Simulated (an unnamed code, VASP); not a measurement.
## H30C41O6 (amorphous poly(ether ketone) at 400 K): VASP beside the unnamed code

Aim: how closely do two programs agree when they are given the same cell, functional and k mesh? Of the first pair: The structure shown is the start of the unnamed-code relaxation below; VASP solves that cell, so the two are compared at the walk's first step.

Method: plane waves, with VASP 6.6.1 beside it; PBE with D3(BJ), in the unnamed code.

## (1) The starting structure

The cell holds 154 atoms: 82 C, 12 O and 60 H. Its edges and angles: a = 12.148 Å, b = 12.148 Å, c = 12.148 Å, α = 90.0°, β = 90.0°, γ = 90.0°. As first built, before any earlier steps moved the atoms or strained the cell (in the runner's words): 2 poly(ether ketone) chains of 3 units placed at random, at 1.15 g/cm^3; overlaps pushed apart, then 20 ps at 800 K with MMFF94 bonds, angles, torsions, charges and radii (Halgren, J. Comput. Chem. 17, 490 (1996)) in harmonic and 12-6 forms; charges of ions scaled by 0.8. Snapshot after 30 ps at 400 K and fixed volume.

## (2) the unnamed code: relaxation, PBE with D3(BJ)

The unnamed code runs on its default PAW (the set named soft_2) files.

The two programs are compared at the cell with which this relaxation starts, whose forces are those of its first step.

The input, input.yaml:

```yaml
crystal:
  lattice:
    - [12.14846, 0.0, 0.0]
    - [0.0, 12.14846, 0.0]
    - [0.0, 0.0, 12.14846]
  atoms:
    - { symbol: C, position: [0.22127, 0.31486, 0.13059] }
    - { symbol: C, position: [0.28208, 0.27453, 0.23541] }
    - { symbol: C, position: [0.38708, 0.24236, 0.21275] }
    - { symbol: C, position: [0.45385, 0.19714, 0.29926] }
    - { symbol: C, position: [0.4039, 0.18716, 0.40566] }
    - { symbol: C, position: [0.30597, 0.24217, 0.42626] }
    - { symbol: C, position: [0.24364, 0.28858, 0.34584] }
    - { symbol: C, position: [0.4761, 0.14026, 0.49044] }
    - { symbol: O, position: [0.50086, 0.04396, 0.46781] }
    - { symbol: C, position: [0.51399, 0.19522, 0.59332] }
    - { symbol: C, position: [0.5012, 0.30679, 0.61397] }
    - { symbol: C, position: [0.54356, 0.35237, 0.70659] }
    - { symbol: C, position: [0.60897, 0.28978, 0.78284] }
    - { symbol: C, position: [0.64362, 0.18563, 0.7493] }
    - { symbol: C, position: [0.58427, 0.13316, 0.66205] }
    - { symbol: O, position: [0.65981, 0.33243, 0.8845] }
    - { symbol: C, position: [0.62787, 0.43359, 0.9257] }
    - { symbol: C, position: [0.71689, 0.49421, 0.95784] }
    - { symbol: C, position: [0.69828, 0.59602, 0.00789] }
    - { symbol: C, position: [0.5995, 0.64129, 0.03618] }
    - { symbol: C, position: [0.51038, 0.57519, 0.00784] }
    - { symbol: C, position: [0.52409, 0.47275, 0.96003] }
    - { symbol: C, position: [0.57959, 0.75086, 0.08271] }
    - { symbol: O, position: [0.49405, 0.76871, 0.13131] }
    - { symbol: C, position: [0.66293, 0.84219, 0.07355] }
    - { symbol: C, position: [0.67219, 0.91495, 0.15684] }
    - { symbol: C, position: [0.73284, 0.01047, 0.14398] }
    - { symbol: C, position: [0.78888, 0.0245, 0.04896] }
    - { symbol: C, position: [0.77351, 0.96286, 0.95777] }
    - { symbol: C, position: [0.71589, 0.86301, 0.97217] }
[... 118 atom lines left out ...]
    - { symbol: H, position: [0.29202, 0.83999, 0.14568] }
    - { symbol: H, position: [0.03485, 0.67181, 0.30002] }
    - { symbol: H, position: [0.00899, 0.55888, 0.1293] }
    - { symbol: H, position: [0.25466, 0.96403, 0.30074] }
    - { symbol: H, position: [0.33239, 0.83009, 0.33458] }
    - { symbol: H, position: [0.25015, 0.90404, 0.4293] }
kpoints:
  mp_grid: { grid: [1, 1, 1] }
hamiltonian:
  xc: pbe
  dispersion: d3bj
scf:
  occupations: { method: gaussian, width: 0.025 }
output:
  forces: true
relax:
  f_tol: 0.05
  max_steps: 120
```

On the command line:

```
$ dft run input.yaml --threads 4 --pin off --max-ram 8192MiB --backend cpu --events-out ev --progress --plain --runs-dir out
```

Numbers of over 12 decimals in the logs are rounded to 6 here.

Log:

```text
Engine: dft, aarch64-unknown-linux-gnu
Pseudopotentials: kind: paw
Pseudopotential: C, paw, valence charge 4, recommended cutoff 420 eV (normal), C.paw
Pseudopotential: O, paw, valence charge 6, recommended cutoff 420 eV (normal), O.paw
Pseudopotential: H, paw, valence charge 1, recommended cutoff 420 eV (normal), H.paw
Functional definition: PBE
  parameter kappa = 0.804
  parameter beta = 0.066725
  exchange = pbe_x(kappa = kappa, mu = beta*pi^2/3)
  correlation = pbe_c(beta = beta)
Crystal: 154 atoms, lattice volume = 1792.931 Å³
Basis set: ecut = 420 eV, 35033 PW (Γ), exchange–correlation on 180×180×180 points (8 copies of the dense FFT grid, shifted against one another)
Bands: 384, of which v1, the nominal top of the filled ones, is band 230 counted from 1 (229 counted from 0)
Symmetry: 1 space group operations
Space group: P1 (ITA 1), of the structure as read, at distance tolerance 1.2e-4 Å
k-points: 1
Non-local potential: C, projectors of the file, l = 0: 2, l = 1: 2, l = 2: 1
Non-local potential: O, projectors of the file, l = 0: 2, l = 1: 2, l = 2: 1
Non-local potential: H, projectors of the file, l = 0: 2, l = 1: 1
PAW form: soft (Blöchl's): semilocal exchange-correlation on the pseudo side does not see the compensation charge
PAW one-centre angular grid: C, 110 points (default); XC on 64 Gauss nodes
PAW one-centre angular grid: O, 110 points (default); XC on 64 Gauss nodes
PAW one-centre angular grid: H, 110 points (default); XC on 64 Gauss nodes
Initial density: superposition of atomic densities (neutral atoms: chi_scale 0, normalization atom), corrected by the library's trained network
Initial wavefunctions: pseudopotential atomic-orbital guess
Functional: x = pbe(κ = 0.804, μ = 0.219515), c = pbe(β = 0.066725)
SCF iter   1: F=—  HF=-28329.233261 eV  |F-HF|=—  |Δ(HF+E_count)|=         —  Δρ=5.19e-3  dr2=6.05e-1  ethr=1.77e-3  ⟨swp⟩=6.0  Hψ=1762  notcnv=0  defer=58
preconditioner: auto → Resta (q_TF=auto, 2.175 Å⁻¹)  ε∞=2.6  [insulator: Δε(μ)=2.610 eV  Ē_g=15.067 eV  σ=0.025 eV  W_gap=1.00  n_scr=304 (ndim 8)  ℏωp=18.8 eV  f_vac=0.254  D(μ)=0.00/eV (n_scr^D=0)  ε∞_Penn≈2.6]
SCF iter   2: F=—  HF=-28329.130142 eV  |F-HF|=—  |Δ(HF+E_count)|=   1.03e-1  Δρ=2.46e-3  dr2=8.62e-2  ethr=1.31e-4  ⟨swp⟩=2.0  Hψ=669  notcnv=0  defer=148
SCF iter   3: F=—  HF=-28329.133595 eV  |F-HF|=—  |Δ(HF+E_count)|=   3.45e-3  Δρ=1.19e-3  dr2=2.67e-2  ethr=1.87e-5  ⟨swp⟩=2.0  Hψ=467  notcnv=0  defer=148
SCF iter   4: F=—  HF=-28329.138015 eV  |F-HF|=—  |Δ(HF+E_count)|=   4.42e-3  Δρ=6.37e-4  dr2=7.46e-3  ethr=5.80e-6  ⟨swp⟩=2.0  Hψ=467  notcnv=0  defer=148
SCF iter   5: F=—  HF=-28329.137369 eV  |F-HF|=—  |Δ(HF+E_count)|=   6.46e-4  Δρ=2.01e-4  dr2=9.04e-4  ethr=1.62e-6  ⟨swp⟩=2.0  Hψ=464  notcnv=0  defer=148
SCF iter   6: F=—  HF=-28329.137387 eV  |F-HF|=—  |Δ(HF+E_count)|=   1.76e-5  Δρ=9.35e-5  dr2=1.65e-4  ethr=1.96e-7  ⟨swp⟩=2.0  Hψ=609  notcnv=0  defer=148
SCF iter   7: F=-28329.137403 eV  HF=-28329.137406 eV  |F-HF|=3.07e-6  |Δ(HF+E_count)|=   1.98e-5  Δρ=3.03e-5  dr2=1.87e-5  ethr=1.36e-8  ⟨swp⟩=2.0  Hψ=1082  notcnv=0
SCF 1 converged in 7 iterations: F = -28329.137403 eV  dr2 = 1.87e-5
  greatest PAW one-centre occupation: 0.879 electrons in one spin orbital (limit 2), on the O atom at site 23 (counted from 0), in its partial waves of l = 0
relax step   1: F+E_penalty+E_count = -28329.13740342 eV  Δ(F+E_penalty+E_count) = +0.000e0 eV  max|allowed force component| = 3.565e0 eV/Å  Δτ_max = 0.0000 Å  (7 SCF iters, dr2 threshold 6.25e-5 eV, accepted)
Initial density: handed on by an earlier stage of this run
Initial wavefunctions: those handed on with the density
iter 1 solved again at ethr=1.01e-3 eV; its pass at ethr=3.10e-3 eV (dr2=4.66e0 eV) is discarded
SCF iter   1: F=—  HF=-28336.085479 eV  |F-HF|=—  |Δ(HF+E_count)|=         —  Δρ=2.30e-2  dr2=4.88e0  ethr=1.01e-3  ⟨swp⟩=1.0  Hψ=1359  notcnv=0  defer=137
preconditioner: auto → Resta (q_TF=auto, 2.175 Å⁻¹)  ε∞=2.6  [insulator: Δε(μ)=2.506 eV  Ē_g=15.036 eV  σ=0.025 eV  W_gap=1.00  n_scr=304 (ndim 8)  ℏωp=18.8 eV  f_vac=0.254  D(μ)=0.00/eV (n_scr^D=0)  ε∞_Penn≈2.6]
SCF iter   2: F=—  HF=-28335.030147 eV  |F-HF|=—  |Δ(HF+E_count)|=    1.06e0  Δρ=1.06e-2  dr2=8.26e-1  ethr=1.01e-3  ⟨swp⟩=2.0  Hψ=423  notcnv=0  defer=137
SCF iter   3: F=—  HF=-28334.945594 eV  |F-HF|=—  |Δ(HF+E_count)|=   8.46e-2  Δρ=3.13e-3  dr2=1.41e-1  ethr=1.80e-4  ⟨swp⟩=2.0  Hψ=468  notcnv=0  defer=148
SCF iter   4: F=—  HF=-28334.924372 eV  |F-HF|=—  |Δ(HF+E_count)|=   2.12e-2  Δρ=1.04e-3  dr2=1.44e-2  ethr=3.07e-5  ⟨swp⟩=2.0  Hψ=472  notcnv=0  defer=148
SCF iter   5: F=—  HF=-28334.926466 eV  |F-HF|=—  |Δ(HF+E_count)|=   2.09e-3  Δρ=4.36e-4  dr2=3.08e-3  ethr=3.12e-6  ⟨swp⟩=2.0  Hψ=671  notcnv=0  defer=148
[...]
- { symbol: H, position: [0.205921, 0.357272, 0.137318] }
    - { symbol: H, position: [0.170347, 0.448682, 0.245906] }
    - { symbol: H, position: [0.287631, 0.474670, 0.163002] }
    - { symbol: H, position: [0.434174, 0.306343, 0.159136] }
    - { symbol: H, position: [0.553797, 0.203003, 0.287974] }
    - { symbol: H, position: [0.323968, 0.265354, 0.550937] }
    - { symbol: H, position: [0.203195, 0.364047, 0.421508] }
    - { symbol: H, position: [0.487082, 0.380282, 0.579281] }
    - { symbol: H, position: [0.531400, 0.458665, 0.760320] }
    - { symbol: H, position: [0.663917, 0.145954, 0.862939] }
    - { symbol: H, position: [0.624980, 0.069448, 0.676955] }
    - { symbol: H, position: [0.771621, 0.487180, 0.988958] }
    - { symbol: H, position: [0.731378, 0.676735, 0.055035] }
    - { symbol: H, position: [0.384820, 0.618779, 0.010368] }
    - { symbol: H, position: [0.425337, 0.429666, 0.940439] }
    - { symbol: H, position: [0.564016, 0.925171, 0.236720] }
    - { symbol: H, position: [0.705877, 0.073802, 0.234776] }
    - { symbol: H, position: [0.804229, 0.971718, 0.908188] }
    - { symbol: H, position: [0.669478, 0.823378, 0.913289] }
    - { symbol: H, position: [-0.029720, 0.942925, 0.019140] }
    - { symbol: H, position: [0.122724, 0.955900, 0.886957] }
    - { symbol: H, position: [0.067876, 0.305946, 0.856991] }
    - { symbol: H, position: [0.913476, 0.292093, 0.989159] }
    - { symbol: H, position: [0.300509, 0.019238, 0.925872] }
[...]
- { symbol: C, position: [0.912774, 0.341930, 0.650211] }
    - { symbol: C, position: [0.899264, 0.464423, 0.651171] }
    - { symbol: C, position: [0.952490, 0.530695, 0.572970] }
    - { symbol: C, position: [0.944069, 0.644810, 0.576450] }
    - { symbol: C, position: [0.882599, 0.696405, 0.659853] }
    - { symbol: C, position: [0.827849, 0.630282, 0.737322] }
    - { symbol: C, position: [0.835206, 0.516456, 0.731933] }
    - { symbol: C, position: [0.881631, 0.817600, 0.676598] }
    - { symbol: O, position: [-0.135255, 0.856059, 0.769264] }
    - { symbol: C, position: [0.902450, 0.894063, 0.582724] }
    - { symbol: C, position: [0.869162, 0.871357, 0.474473] }
    - { symbol: C, position: [0.882774, -0.050435, 0.391669] }
    - { symbol: C, position: [0.931822, 0.049902, 0.417270] }
    - { symbol: C, position: [0.968035, 0.073454, 0.523996] }
    - { symbol: C, position: [0.951520, -0.00386789, 0.606422] }
    - { symbol: O, position: [0.950268, 0.125604, 0.333211] }
    - { symbol: C, position: [0.896312, 0.224712, 0.338494] }
    - { symbol: C, position: [0.943968, 0.312797, 0.280925] }
    - { symbol: C, position: [0.892285, 0.414386, 0.280912] }
    - { symbol: C, position: [0.791801, 0.430481, 0.336768] }
    - { symbol: C, position: [0.744979, 0.340774, 0.392445] }
    - { symbol: C, position: [0.796515, 0.238428, 0.394414] }
    - { symbol: C, position: [0.736445, 0.538913, 0.328035] }
    - { symbol: O, position: [0.775653, 0.613215, 0.270717] }
    - { symbol: C, position: [0.626778, 0.558879, 0.381810] }
    - { symbol: C, position: [0.607118, 0.553812, 0.495317] }
    - { symbol: C, position: [0.505431, 0.586320, 0.538619] }
[...]
- { symbol: O, position: [0.322829, 0.665329, 0.502140] }
[...]
- { symbol: C, position: [0.094973, 0.574876, 0.899022] }
    - { symbol: O, position: [0.045340, 0.486487, 0.908173] }
    - { symbol: C, position: [0.093536, 0.656453, -0.010023] }
    - { symbol: C, position: [0.178374, 0.733201, 0.00620464] }
    - { symbol: C, position: [0.181265, 0.800601, 0.098866] }
    - { symbol: C, position: [0.096993, 0.792899, 0.177293] }
    - { symbol: C, position: [0.00960936, 0.718166, 0.161238] }
    - { symbol: C, position: [0.00932278, 0.650594, 0.069623] }
    - { symbol: O, position: [0.093184, 0.853001, 0.271219] }
    - { symbol: C, position: [0.180335, 0.929895, 0.291083] }
[...]
- { symbol: H, position: [0.309513, 0.465097, 0.600265] }
    - { symbol: H, position: [0.245666, 0.738812, 0.947178] }
    - { symbol: H, position: [0.251110, 0.855162, 0.110934] }
    - { symbol: H, position: [-0.056351, 0.713045, 0.221864] }
    - { symbol: H, position: [-0.056535, 0.590772, 0.058065] }
    - { symbol: H, position: [0.181933, 0.994224, 0.227358] }
    - { symbol: H, position: [0.260599, 0.888156, 0.294448] }
    - { symbol: H, position: [0.161700, 0.967299, 0.370874] }
```

The job ended after 7.8 min (4 threads of Arm Neoverse V2, shared host; peak memory 2.2 GiB).

## (3) VASP: single point, PBE with D3(BJ), start cell, pair 1

The same cell, functional, mesh and smearing now go to VASP, with its own data sets.

Lines of VASP's logs that name or quote its potential files are left out.

The input, INCAR:

```
SYSTEM = H30C41O6
PREC = Accurate
ENCUT = 520
EDIFF = 1E-06
NELM = 120
ISMEAR = 0
SIGMA = 0.025
LREAL = Auto
ALGO = Normal
GGA = PE
IVDW = 12
NBANDS = 337
LORBIT = 11
LWAVE = .FALSE.
LCHARG = .FALSE.
ISIF = 2
LASPH = .TRUE.
GGA_COMPAT = .FALSE.
EFERMI = MIDGAP
```

The input, POSCAR:

```
H30C41O6
1.0
   12.1484600000      0.0000000000      0.0000000000
    0.0000000000     12.1484600000      0.0000000000
    0.0000000000      0.0000000000     12.1484600000
C O H
82 12 60
Direct
    0.2212708442      0.3148629538      0.1305926842
    0.2820769052      0.2745286234      0.2354125543
    0.3870778683      0.2423599370      0.2127512458
    0.4538517639      0.1971360979      0.2992560374
    0.4039030461      0.1871595247      0.4056563548
    0.3059729381      0.2421706126      0.4262597893
    0.2436440504      0.2885797871      0.3458380733
    0.4761014976      0.1402564605      0.4904407637
    0.5139910738      0.1952181593      0.5933180008
    0.5011993290      0.3067878562      0.6139708243
    0.5435586074      0.3523738811      0.7065916174
    0.6089660747      0.2897815855      0.7828399649
    0.6436206729      0.1856284665      0.7492966187
    0.5842715867      0.1331609109      0.6620509925
    0.6278738210      0.4335940523      0.9256975781
    0.7168892189      0.4942107889      0.9578415700
    0.6982778064      0.5960179315      0.0078940047
    0.5994998543      0.6412911595      0.0361774250
    0.5103774470      0.5751922466      0.0078363842
    0.5240911194      0.4727512788      0.9600311480
    0.5795878655      0.7508606029      0.0827100719
    0.6629317625      0.8421890511      0.0735484168
    0.6721921956      0.9149472443      0.1568429249
    0.7328418581      0.0104704629      0.1439770967
    0.7888818830      0.0244969321      0.0489609383
    0.7735136799      0.9628627826      0.9577674866
    0.7158932079      0.8630065045      0.9721726046
    0.9457330394      0.1287323661      0.9791035242
    0.0157386204      0.0354530533      0.9695632204
    0.1111416591      0.0466972769      0.9071684806
[... 118 atom lines left out ...]
    0.2920205524      0.8399912417      0.1456810164
    0.0348521541      0.6718135467      0.3000215665
    0.0089887936      0.5588774215      0.1293003393
    0.2546577920      0.9640316550      0.3007377067
    0.3323878088      0.8300887520      0.3345773868
    0.2501469322      0.9040405121      0.4292972113
```

The input, KPOINTS:

```
Automatic mesh
0
Gamma
1 1 1
0 0 0
```

PAW data sets: C, O and H (PBE family, release 64).

On the command line:

```
$ export OMP_NUM_THREADS=3
$ mpirun -np 1 vasp_gam
```

Log:

```text
[banner, memory and clock lines left out]
running    1 mpi-ranks, on    1 nodes
[...]
Offloading initialized ...    1 GPUs detected
[...]
LDA part: xc-table for (Slater+PW92), standard interpolation
 POSCAR, INCAR and KPOINTS ok, starting setup
[...]
entering main loop
       N       E                     dE             d eps       ncg     rms          rms(c)
DAV:   1     0.333040589572E+04    0.33304E+04   -0.24235E+05   682   0.127E+03
DAV:   2    -0.728104483750E+03   -0.40585E+04   -0.38382E+04   851   0.298E+02
DAV:   3    -0.110929727333E+04   -0.38119E+03   -0.37668E+03   820   0.936E+01
DAV:   4    -0.111920467289E+04   -0.99074E+01   -0.98642E+01   836   0.169E+01
[...]
DAV:  16    -0.102860177325E+04    0.50910E-04   -0.49350E-05   756   0.202E-02    0.977E-03
DAV:  17    -0.102860176686E+04    0.63919E-05   -0.23599E-05   844   0.116E-02    0.633E-03
DAV:  18    -0.102860176593E+04    0.92326E-06   -0.69663E-06   796   0.696E-03
   1 F= -.10388895E+04 E0= -.10388895E+04  d E =0.000000E+00
```

Parts of OUTCAR (step 3):

```text
  FREE ENERGIE OF THE ION-ELECTRON SYSTEM (eV)
  ---------------------------------------------------
  free  energy   TOTEN  =     -1038.8895147206 eV

  energy  without entropy=    -1038.8895147206  energy(sigma->0) =    -1038.88951472
```

The run ends at a pressure of 0.74 GPa, with forces up to 3.9 eV/Å.

(Part 1 of 2 ends here.)

[Lines on the potential files, build, host, timing and source positions are cut from VASP's logs without a mark.]

[Logs are printed without paths, hosts, clocks, repeated set-up lines and the standing remarks that a program may print on its own settings, such as how far it seeks lower states.]

[Hosts, paths, dates, database ids (printed as entryN), source tags and the programs' standing remarks are cut or masked in the printed files.]

[VASP runs that did not converge can be left out without a line of their own.]

[The MMFF94 radii named for the starting cell were scaled by 0.96; in molecules described by MMFF94, hydrogen bound to N, O or S took a small fixed 12-6 site in their place.]
